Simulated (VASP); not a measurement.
## TeAs under changes of volume

One of the cells (24.671 Å³/atom); the others are scaled copies at fixed shape and fractional positions:

```xyz
2
Lattice="0.0000 2.9111 2.9111 2.9111 0.0000 2.9111 2.9111 2.9111 0.0000" Properties=species:S:1:pos:R:3 pbc="T T T"
Te    2.9111    2.9111    2.9111
As    0.0000    0.0000    0.0000
```

The cell comes from a database or a generator and needn't be the stable form of this composition.

| Item | Value |
| --- | --- |
| Program | VASP 6.6.1 |
| Functional | LDA |
| Potentials or basis | VASP PAW LDA potentials, release 64 (Te, As) |
| Cutoff | 520 eV |
| k mesh | 8 × 8 × 8 |
| Occupations | fermi-dirac, width 0.05 eV |
| Spin | no spin polarisation |

```csv
volume (Å³/atom),energy over the lowest point (meV/atom),pressure (GPa)
23.684,10.13,3.4
24.178,2.48,1.6
24.671,0.00,0.0
25.164,?,?
25.658,8.51,-2.7
```

**Question.** What does the run at 25.164 Å³/atom give?

**Answer.** Energy over the lowest point 2.17 meV/atom; pressure -1.4 GPa.

Worked out: A Birch-Murnaghan fit of order 2 (a polynomial in V^(-2/3)) to the other rows has its minimum at 24.68 Å³/atom with B0 = V·E''(V) = 75 GPa. It gives 2.14 meV/atom at 25.164 Å³/atom, against the run's 2.17, and -dE/dV = -1.4 GPa, against -1.4.

Energies are extrapolated to zero smearing.

Timing: 4 timed runs behind this (LDA equation of state; inputs of 2 atoms) took 6.3 to 7.1 s of wall time each, on one MPI rank of Intel Xeon Platinum 8559C (Emerald Rapids). Launch command: `mpirun -np 1 vasp_std > vasp.out`. The hosts were shared with other jobs, which can slow a run.
